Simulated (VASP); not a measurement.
Here is a VASP 6.6.1 calculation.

File INCAR:

```
PREC = Accurate
ENCUT = 520
EDIFF = 1E-6
ISMEAR = 1
SIGMA = 0.1
LREAL = F
LASPH = T
NELM = 100
ALGO = Normal
ISIF = 2
LWAVE = F
LCHARG = F
GGA = PS
NBANDS = 30
```

KPOINTS

```
Automatic mesh
0
Gamma
  12 12 12
```

Contents of POSCAR:

```
BiPd3
1.0
    0.0000000000      3.2355807511      3.2355807511
    3.2355807511      0.0000000000      3.2355807511
    3.2355807511      3.2355807511      0.0000000000
Bi Pd
1 3
Direct
    0.5000000000      0.5000000000      0.5000000000
    0.7500000000      0.7500000000      0.7500000000
    0.2500000000      0.2500000000      0.2500000000
    0.0000000000      0.0000000000      0.0000000000
```

Potentials or basis: VASP PAW PBE potentials, release 64 (Bi_d, Pd).

Command:

```console
$ cat potpaw_PBE.64/Bi_d/POTCAR potpaw_PBE.64/Pd/POTCAR > POTCAR
$ mpirun -np 1 vasp_std > vasp.out
```

**Question.** What does it give for the pressure?

**Answer.** 0.0 GPa.

**Question.** Predict the band gap on the k mesh.

**Answer.** Zero (an odd number of electrons rules out a gap without spin polarisation).

Caveat: the PAW data sets were made with another functional, which shifts forces and pressure a little; spin-orbit coupling is left out, which moves the levels of the heavy elements.

The PBEsol single point behind this (4 atoms in its input) took 76 s on one MPI rank of Intel Xeon 6975P-C (Granite Rapids). The host was shared with other jobs, which can slow a run.
